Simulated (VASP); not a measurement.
# VIr3 (Pm-3m) in VASP: notebook

The runs below take VIr3 through single point, with r2SCAN.

Everything below comes from runs of VASP 6.6.1. Logs are shortened: lines on timing, memory, paths and dates and some standing lists are left out, and cuts for length are marked.

## 1. The cell of the first run

The structure is cubic, space group Pm-3m (No. 221). Conventional cell: a = 3.810 Å, b = 3.810 Å, c = 3.810 Å, α = 90.00°, β = 90.00°, γ = 90.00°. V (site symmetry m-3m) has 12 Ir at 2.69 Å within 3.6 Å. Within 3.6 Å of Ir (site symmetry 4/mmm) lie 4 V at 2.69 Å and 8 Ir at 2.69 Å.

## 2. Single point, r2SCAN

The input, POSCAR:

```
VIr3
1.0
    3.8095122337      0.0000000000      0.0000000000
    0.0000000000      3.8095122337      0.0000000000
    0.0000000000      0.0000000000      3.8095122337
V Ir
1 3
Direct
    0.0000000000      0.0000000000      0.0000000000
    0.0000000000      0.5000000000      0.5000000000
    0.5000000000      0.0000000000      0.5000000000
    0.5000000000      0.5000000000      0.0000000000
```

The input, INCAR.step1:

```
PREC = Accurate
ENCUT = 520
ISMEAR = 0
SIGMA = 0.1
LREAL = F
LASPH = T
NELM = 60
NBANDS = 28
GGA = PE
ALGO = Normal
EDIFF = 1E-4
LWAVE = T
LCHARG = F
```

The input, INCAR.step2:

```
PREC = Accurate
ENCUT = 520
EDIFF = 1E-6
ISMEAR = 0
SIGMA = 0.1
LREAL = F
LASPH = T
NELM = 60
ALGO = Normal
ISIF = 2
LWAVE = F
LCHARG = T
METAGGA = R2SCAN
LMIXTAU = T
LELF = T
LVHAR = T
NBANDS = 28
ISTART = 1
```

The input, KPOINTS:

```
regular mesh
0
Gamma
  12 12 12
```

Potentials or basis: VASP PAW PBE potentials, release 64 (V_sv, Ir).

Started as:

```
cat potpaw_PBE.64/V_sv/POTCAR potpaw_PBE.64/Ir/POTCAR > POTCAR
cp INCAR.step1 INCAR
mpirun -np 1 vasp_std > vasp.out
cp INCAR.step2 INCAR
mpirun -np 1 vasp_std > vasp.out
```

OUTCAR:

```text
PREC = Accurate
   ENCUT = 520
   EDIFF = 1E-6
   ISMEAR = 0
   LREAL = F
   LASPH = T
   NELM = 60
   ISIF = 2
   METAGGA = R2SCAN
   ISTART = 1

 ion  position               nearest neighbor table
   1  0.000  0.000  0.000-   2 2.69   3 2.69   4 2.69   2 2.69   3 2.69   2 2.69   4 2.69   2 2.69
                             3 2.69   4 2.69   3 2.69   4 2.69
   2  0.000  0.500  0.500-   1 2.69   3 2.69   4 2.69   1 2.69   4 2.69   1 2.69   3 2.69   1 2.69
                             3 2.69   4 2.69   4 2.69   3 2.69
   3  0.500  0.000  0.500-   1 2.69   2 2.69   4 2.69   1 2.69   4 2.69   2 2.69   4 2.69   4 2.69
                             1 2.69   2 2.69   1 2.69   2 2.69
   4  0.500  0.500  0.000-   1 2.69   2 2.69   3 2.69   2 2.69   3 2.69   1 2.69   3 2.69   3 2.69
                             1 2.69   2 2.69   2 2.69   1 2.69

  LATTYP: Found a simple cubic cell.
 ALAT       =     3.8095122337

  Lattice vectors:

 A1 = (   3.8095122337,   0.0000000000,   0.0000000000)
 A2 = (   0.0000000000,   3.8095122337,   0.0000000000)
 A3 = (   0.0000000000,   0.0000000000,   3.8095122337)

Analysis of symmetry for initial positions (statically):
=====================================================================
 Subroutine PRICEL returns:
 Original cell was already a primitive cell.

 Routine SETGRP: Setting up the symmetry group for a
 simple cubic supercell.

 Subroutine GETGRP returns: Found 48 space group operations
 (whereof 48 operations were pure point group operations)
 out of a pool of 48 trial point group operations.

The static configuration has the point symmetry O_h .

Analysis of symmetry for dynamics (positions and initial velocities):
=====================================================================
 Subroutine PRICEL returns:
 Original cell was already a primitive cell.

 Routine SETGRP: Setting up the symmetry group for a
 simple cubic supercell.

 Subroutine GETGRP returns: Found 48 space group operations
 (whereof 48 operations were pure point group operations)
 out of a pool of 48 trial point group operations.

The dynamic configuration has the point symmetry O_h .

 Subroutine INISYM returns: Found 48 space group operations
 (whereof 48 operations are pure point group operations),
 and found     1 'primitive' translations

----------------------------------------------------------------------------------------

                                     Primitive cell

  volume of cell :      55.2851

[... 88 lines left out ...]
   LSORBIT =      F    spin-orbit coupling
   LASPH  =      T    aspherical Exc in radial PAW
   ENCUT  =  520.0 eV  38.22 Ry    6.18 a.u.   7.08  7.08  7.08*2*pi/ulx,y,z
   NELM   =     60;   NELMIN=  2; NELMDL=  0     # of ELM steps
   EDIFF  = 0.1E-05   stopping-criterion for ELM
   LREAL  =      F    real-space projection
   EDIFFG = 0.1E-04   stopping-criterion for IOM
   NSW    =      0    number of steps for IOM
   IBRION =     -1    ionic relax: 0-MD 1-quasi-New 2-CG
   NFREE  =      0    steps in history (QN), initial steepest desc. (CG)
   ISIF   =      2    stress and relaxation
   ISYM   =      2    0-nonsym 1-usesym 2-fastsym
   POTIM  = 0.5000    time-step for ionic-motion
   TEBEG  =    0.0;   TEEND  =   0.0 temperature during run
   PSTRESS=    0.0 pullay stress
   NELECT =      40.0000    total number of electrons
   NUPDOWN=      -1.0000    fix difference up-down
   EMIN   =  10.00;   EMAX   =-10.00  energy-range for DOS
   EFERMI =   0.00;   METHOD = LEGACY
   ISMEAR =     0;   SIGMA  =   0.10  broadening in eV -4-tet -1-fermi 0-gaus
   EFERMI_NEDOS =   21; number of points for ismear=-14 and -15
   IALGO  =     38    algorithm
   IMIX   =      4    mixing-type and parameters
     AMIX     =   0.40;   BMIX     =  1.00
     AMIX_MAG =   1.60;   BMIX_MAG =  1.00
  volume/ion in A,a.u.               =      13.82        93.27
  Fermi-wavevector in a.u.,A,eV,Ry     =   1.469689  2.777310 29.388392  2.159986
  Thomas-Fermi vector in A             =   2.585036
   LORBIT       =      0    0 simple, 1 ext, 2 COOP (PROOUT), +10 PAW based schemes
   METAGGA = R2SCAN    functional components
   LHFCALC =     F    Hartree Fock is set to
   AEXX    =    0.0000 exact exchange contribution
   IVDW    =     0    specifies the selected vdW correction
   LEPSILON=     F    determine dielectric tensor
   LRPA    =     F    only Hartree local field effects (RPA)
 non-spin polarized calculation
 Gauss-broadening in eV      SIGMA  =   0.10
  energy-cutoff  :      520.00
  volume of cell :       55.29
 maximum number of plane-waves:      1504
   NGX = 15   NGY = 15   NGZ = 15

 number of electron      39.9999974 magnetization

 Free energy of the ion-electron system (eV)
  ---------------------------------------------------
  ext. energy  EPLUGINS =         0.00000000
  ---------------------------------------------------
  free energy    TOTEN  =      -173.40681290 eV

  energy without entropy =     -173.39901100  energy(sigma->0) =     -173.40291195

 E-fermi :  10.2335     XC(G=0): -15.1108

 val. band max:       10.2237699007   @ k =   0.3333   0.0000   0.0000
 cond. band min:      10.2548623285   @ k =   0.4167   0.1667   0.0000
 fundamental gap:      0.0310924277
 Fermi energy:        10.2334751506

 k-point     1 :       0.0000    0.0000    0.0000
  band No.  band energies     occupation
      1     -57.4292      2.00000
      2     -30.1202      2.00000
      3     -30.1202      2.00000
      4     -30.1202      2.00000
      5      -0.4821      2.00000
      6       2.4343      2.00000
[... 733 lines left out ...]
     27      14.5008      0.00000
     28      15.9157      0.00000

 [... further k-points ...]
[... 5 lines left out ...]
  --------------------------------------------------------------------------------------
  -------------------------------------------------------------------------------------
  Total        0.6542720      0.6542720      0.6542720      0.0000000      0.0000000     -0.0000000
  in kB       18.9609802     18.9609802     18.9609802      0.0000000      0.0000000     -0.0000000
  external PRESSURE =      18.9609802 kB  Pullay stress =       0.0000000 kB

 VOLUME and BASIS-vectors are now :
 -----------------------------------------------------------------------------
  energy-cutoff  :      520.00
  volume of cell :       55.29
      direct lattice vectors                 reciprocal lattice vectors
     3.809512234  0.000000000  0.000000000     0.262500798  0.000000000  0.000000000
     0.000000000  3.809512234  0.000000000     0.000000000  0.262500798  0.000000000
     0.000000000  0.000000000  3.809512234     0.000000000  0.000000000  0.262500798

 POSITION                                       TOTAL-FORCE (eV/Angst)
 -----------------------------------------------------------------------------------
      0.00000      0.00000      0.00000         0.000000      0.000000      0.000000
      0.00000      1.90476      1.90476         0.000000      0.000000      0.000000
      1.90476      0.00000      1.90476         0.000000      0.000000      0.000000
      1.90476      1.90476      0.00000         0.000000      0.000000      0.000000
 -----------------------------------------------------------------------------------
    total drift:                               -0.000000      0.000000      0.000000

  FREE ENERGIE OF THE ION-ELECTRON SYSTEM (eV)
  ---------------------------------------------------
  free  energy   TOTEN  =      -173.4068128996 eV

  energy  without entropy=     -173.3990110003  energy(sigma->0) =     -173.40291195
```

OSZICAR.step1:

```text
N       E                     dE             d eps       ncg     rms          rms(c)
DAV:   1     0.426883318371E+03    0.42688E+03   -0.19062E+04  4712   0.152E+03
DAV:   2    -0.172206935581E+02   -0.44410E+03   -0.42396E+03  4712   0.465E+02
DAV:   3    -0.406569889367E+02   -0.23436E+02   -0.21722E+02  5604   0.114E+02
DAV:   4    -0.414348925615E+02   -0.77790E+00   -0.77297E+00  4980   0.205E+01
DAV:   5    -0.414502992555E+02   -0.15407E-01   -0.15401E-01  5396   0.275E+00    0.316E+01
DAV:   6    -0.458418556298E+02   -0.43916E+01   -0.69707E+01  4960   0.449E+01    0.344E+01
DAV:   7    -0.389767146279E+02    0.68651E+01   -0.64340E+01  5496   0.703E+01    0.129E+01
DAV:   8    -0.376965481515E+02    0.12802E+01   -0.24749E+00  4816   0.121E+01    0.428E+00
DAV:   9    -0.374981197679E+02    0.19843E+00   -0.63846E-01  5452   0.451E+00    0.103E+00
DAV:  10    -0.375027892855E+02   -0.46695E-02   -0.42711E-02  5060   0.179E+00    0.100E+00
DAV:  11    -0.374944324803E+02    0.83568E-02   -0.32669E-02  5320   0.126E+00    0.220E-01
DAV:  12    -0.374943621695E+02    0.70311E-04   -0.71491E-04  4976   0.220E-01
   1 F= -.37494362E+02 E0= -.37489905E+02  d E =-.891379E-02
```

Wall time 2.5 min (1 thread of Intel Xeon 6975P-C (Granite Rapids), shared host); peak memory 0.25 GiB.

What came out:

```
Free energy            : -173.4068 eV
Pressure               : 1.9 GPa
Band gap on the k mesh : zero (bands 20 and 21 overlap by 3.03 eV)
```

Levels at points of the mesh, in eV from the Fermi level:
| k point | band 17 | band 18 | band 19 | band 20 | band 21 | band 22 | band 23 | band 24 |
| --- | --- | --- | --- | --- | --- | --- | --- | --- |
| (0.00, 0.00, 0.00) | 1.32 | 1.87 | 1.87 | 2.04 | 2.04 | 2.04 | 2.31 | 2.31 |
| (0.50, 0.00, 0.00) | -1.56 | -1.56 | -1.51 | -0.11 | -0.11 | 0.10 | 0.39 | 1.17 |
| (0.50, 0.50, 0.00) | -2.25 | -2.23 | -2.23 | -1.02 | -0.99 | 0.22 | 0.29 | 0.29 |
| (0.50, 0.50, 0.50) | -0.33 | -0.31 | -0.31 | -0.31 | 1.39 | 1.39 | 1.39 | 1.81 |

Caveat: the PAW data sets were made with another functional, which shifts forces and pressure a little; spin-orbit coupling is left out, which moves the levels of the heavy elements.

## 3. Single point, r2SCAN (14.24 Å³/atom)

This run uses another cell than the first one, of 14.24 Å³/atom.

The input, POSCAR:

```
VIr3
1.0
    3.8472326297      0.0000000000      0.0000000000
    0.0000000000      3.8472326297      0.0000000000
    0.0000000000      0.0000000000      3.8472326297
V Ir
1 3
Direct
    0.0000000000      0.0000000000      0.0000000000
    0.0000000000      0.5000000000      0.5000000000
    0.5000000000      0.0000000000      0.5000000000
    0.5000000000      0.5000000000      0.0000000000
```

The input, INCAR.step1:

```
  ALGO = Normal
  EDIFF = 1E-4
  ENCUT = 520
  GGA = PE
  ISMEAR = 0
  LASPH = True
  LCHARG = False
  LREAL = False
  LWAVE = True
  NBANDS = 28
  NELM = 60
  PREC = Accurate
  SIGMA = 0.1
```

The input, INCAR.step2:

```
  ALGO = Normal
  EDIFF = 1E-6
  ENCUT = 520
  ISIF = 2
  ISMEAR = 0
  ISTART = 1
  LASPH = True
  LCHARG = True
  LELF = True
  LMIXTAU = True
  LREAL = False
  LVHAR = True
  LWAVE = False
  METAGGA = R2SCAN
  NBANDS = 28
  NELM = 60
  PREC = Accurate
  SIGMA = 0.1
```

The input, KPOINTS:

```
k-points
0
Gamma
  12 12 12
```

Potentials or basis: VASP PAW PBE potentials, release 64 (V_sv, Ir).

Started as:

```
cat potpaw_PBE.64/V_sv/POTCAR potpaw_PBE.64/Ir/POTCAR > POTCAR
cp INCAR.step1 INCAR
mpirun -np 1 vasp_std > vasp.out
cp INCAR.step2 INCAR
mpirun -np 1 vasp_std > vasp.out
```

Run time: 3.5 min. Hardware: 1 thread of Intel Xeon 6975P-C (Granite Rapids), shared host; peak memory 0.26 GiB.

The run converged. Its results:

| Item | Value |
| --- | --- |
| Free energy | -173.3742 eV |
| Pressure | -8.0 GPa |
| Band gap on the k mesh | zero (bands 20 and 21 overlap by 2.89 eV) |

Levels at points of the mesh, in eV from the Fermi level:
| k point | band 16 | band 17 | band 18 | band 19 | band 20 | band 21 | band 22 | band 23 | band 24 | band 25 |
| --- | --- | --- | --- | --- | --- | --- | --- | --- | --- | --- |
| (0.00, 0.00, 0.00) | -0.43 | 1.24 | 1.78 | 1.78 | 1.94 | 1.94 | 1.94 | 2.20 | 2.20 | 2.20 |
| (0.50, 0.00, 0.00) | -2.28 | -1.49 | -1.49 | -1.44 | -0.10 | -0.10 | 0.08 | 0.39 | 1.12 | 1.94 |
| (0.50, 0.50, 0.00) | -2.15 | -2.15 | -2.13 | -2.12 | -0.98 | -0.95 | 0.23 | 0.29 | 0.29 | 3.13 |
| (0.50, 0.50, 0.50) | -2.19 | -0.28 | -0.28 | -0.28 | -0.28 | 1.32 | 1.32 | 1.32 | 1.73 | 1.73 |

Caveat: the cell stands under tension; the PAW data sets were made with another functional, which shifts forces and pressure a little; spin-orbit coupling is left out, which moves the levels of the heavy elements.

## 4. Single point, r2SCAN (14.65 Å³/atom)

This run uses another cell than the first one, of 14.65 Å³/atom.

The input, POSCAR:

```
VIr3
1.0
    3.8842275207      0.0000000000      0.0000000000
    0.0000000000      3.8842275207      0.0000000000
    0.0000000000      0.0000000000      3.8842275207
V Ir
1 3
Direct
    0.0000000000      0.0000000000      0.0000000000
    0.0000000000      0.5000000000      0.5000000000
    0.5000000000      0.0000000000      0.5000000000
    0.5000000000      0.5000000000      0.0000000000
```

The input, INCAR.step1:

```
SYSTEM = VIr3
PREC = Accurate ; ENCUT = 520
ISMEAR = 0 ; SIGMA = 0.1
LREAL = .FALSE. ; LASPH = .TRUE.
NELM = 100 ; NBANDS = 28
GGA = PE ; ALGO = Normal
EDIFF = 1E-4 ; LWAVE = .TRUE.
LCHARG = .FALSE.
```

The input, INCAR.step2:

```
SYSTEM = VIr3
PREC = Accurate ; ENCUT = 520
EDIFF = 1E-6 ; ISMEAR = 0
SIGMA = 0.1 ; LREAL = .FALSE.
LASPH = .TRUE. ; NELM = 100
ALGO = Normal ; ISIF = 2
LWAVE = .FALSE. ; LCHARG = .FALSE.
METAGGA = R2SCAN ; LMIXTAU = .TRUE.
NBANDS = 28 ; ISTART = 1
```

The input, KPOINTS:

```
Automatic mesh
0
G
  12 12 12
  0 0 0
```

Started as:

```
cat potpaw_PBE.64/V_sv/POTCAR potpaw_PBE.64/Ir/POTCAR > POTCAR
cp INCAR.step1 INCAR
mpirun -np 1 vasp_std > vasp.out
cp INCAR.step2 INCAR
mpirun -np 1 vasp_std > vasp.out
```

It took 3.5 min on 1 thread of Intel Xeon 6975P-C (Granite Rapids), shared host; peak memory 0.27 GiB.

Results (log left out):

| Item | Value |
| --- | --- |
| Free energy | -173.2480 eV |
| Pressure | -16.2 GPa |
| Band gap on the k mesh | zero (bands 20 and 21 overlap by 2.76 eV) |

Levels at points of the mesh, in eV from the Fermi level:
| k point | band 17 | band 18 | band 19 | band 20 | band 21 | band 22 | band 23 | band 24 |
| --- | --- | --- | --- | --- | --- | --- | --- | --- |
| (0.00, 0.00, 0.00) | 1.17 | 1.70 | 1.70 | 1.84 | 1.84 | 1.84 | 2.10 | 2.10 |
| (0.50, 0.00, 0.00) | -1.44 | -1.44 | -1.38 | -0.09 | -0.09 | 0.07 | 0.39 | 1.08 |
| (0.50, 0.50, 0.00) | -2.06 | -2.04 | -2.01 | -0.93 | -0.92 | 0.24 | 0.29 | 0.29 |
| (0.50, 0.50, 0.50) | -0.25 | -0.25 | -0.25 | -0.22 | 1.25 | 1.25 | 1.25 | 1.65 |

Caveat: the cell stands under tension; the PAW data sets were made with another functional, which shifts forces and pressure a little; spin-orbit coupling is left out, which moves the levels of the heavy elements.

## 5. Single point, r2SCAN (15.20 Å³/atom)

This run uses another cell than the first one, of 15.20 Å³/atom.

The input, POSCAR:

```
VIr3
1.0
    3.9324837284      0.0000000000      0.0000000000
    0.0000000000      3.9324837284      0.0000000000
    0.0000000000      0.0000000000      3.9324837284
V Ir
1 3
Direct
    0.0000000000      0.0000000000      0.0000000000
    0.0000000000      0.5000000000      0.5000000000
    0.5000000000      0.0000000000      0.5000000000
    0.5000000000      0.5000000000      0.0000000000
```

The input, INCAR.step1:

```
ALGO = Normal ; EDIFF = 1E-4
ENCUT = 520 ; GGA = PE
ISMEAR = 0 ; LASPH = True
LCHARG = False ; LREAL = False
LWAVE = True ; NBANDS = 28
NELM = 60 ; PREC = Accurate
SIGMA = 0.1
```

The input, INCAR.step2:

```
ALGO = Normal ; EDIFF = 1E-6
ENCUT = 520 ; ISIF = 2
ISMEAR = 0 ; ISTART = 1
LASPH = True ; LCHARG = False
LMIXTAU = True ; LREAL = False
LWAVE = False ; METAGGA = R2SCAN
NBANDS = 28 ; NELM = 60
PREC = Accurate ; SIGMA = 0.1
```

The input, KPOINTS:

```
k-points
0
Gamma
  12 12 12
```

Started as:

```
cat potpaw_PBE.64/V_sv/POTCAR potpaw_PBE.64/Ir/POTCAR > POTCAR
cp INCAR.step1 INCAR
mpirun -np 1 vasp_std > vasp.out
cp INCAR.step2 INCAR
mpirun -np 1 vasp_std > vasp.out
```

It took 3.6 min on 1 thread of Intel Xeon 6975P-C (Granite Rapids), shared host; peak memory 0.27 GiB.

It converged, with:

```yaml
Free_energy: -172.9605 eV
Pressure: -25.2 GPa
Band_gap_on_the_k_mesh: zero (bands 20 and 21 overlap by 2.60 eV)
```

Levels at points of the mesh, in eV from the Fermi level:
| k point | band 16 | band 17 | band 18 | band 19 | band 20 | band 21 | band 22 | band 23 | band 24 | band 25 |
| --- | --- | --- | --- | --- | --- | --- | --- | --- | --- | --- |
| (0.00, 0.00, 0.00) | -0.41 | 1.09 | 1.61 | 1.61 | 1.72 | 1.72 | 1.72 | 1.98 | 1.98 | 1.98 |
| (0.50, 0.00, 0.00) | -2.06 | -1.36 | -1.36 | -1.31 | -0.08 | -0.08 | 0.05 | 0.39 | 1.02 | 1.72 |
| (0.50, 0.50, 0.00) | -1.95 | -1.95 | -1.93 | -1.89 | -0.88 | -0.88 | 0.25 | 0.28 | 0.28 | 2.83 |
| (0.50, 0.50, 0.50) | -1.99 | -0.20 | -0.20 | -0.20 | -0.15 | 1.17 | 1.17 | 1.17 | 1.55 | 1.55 |

Caveat: the cell stands under tension; the PAW data sets were made with another functional, which shifts forces and pressure a little; spin-orbit coupling is left out, which moves the levels of the heavy elements.

## 6. The runs side by side

| cell | gap on the mesh (eV) | pressure (GPa) |
| --- | --- | --- |
| a = 3.810 Å, 4 atoms | none | 1.9 |
| a = 3.847 Å, 4 atoms | none | -8.0 |
| a = 3.884 Å, 4 atoms | none | -16.2 |
| a = 3.932 Å, 4 atoms | none | -25.2 |

Alike in all rows: task single point; level r2SCAN; potentials or basis VASP PAW PBE potentials, release 64 (V_sv, Ir); no spin polarisation; k mesh 12 × 12 × 12; cutoff (eV) 520; smearing gaussian 0.1 eV.

Caveats: the PAW data sets were made with another functional, which shifts forces and pressure a little; spin-orbit coupling is left out, which moves the levels of the heavy elements; the cell stands under tension (at least some runs).

Absolute energies hang on the potentials; compare differences alone.
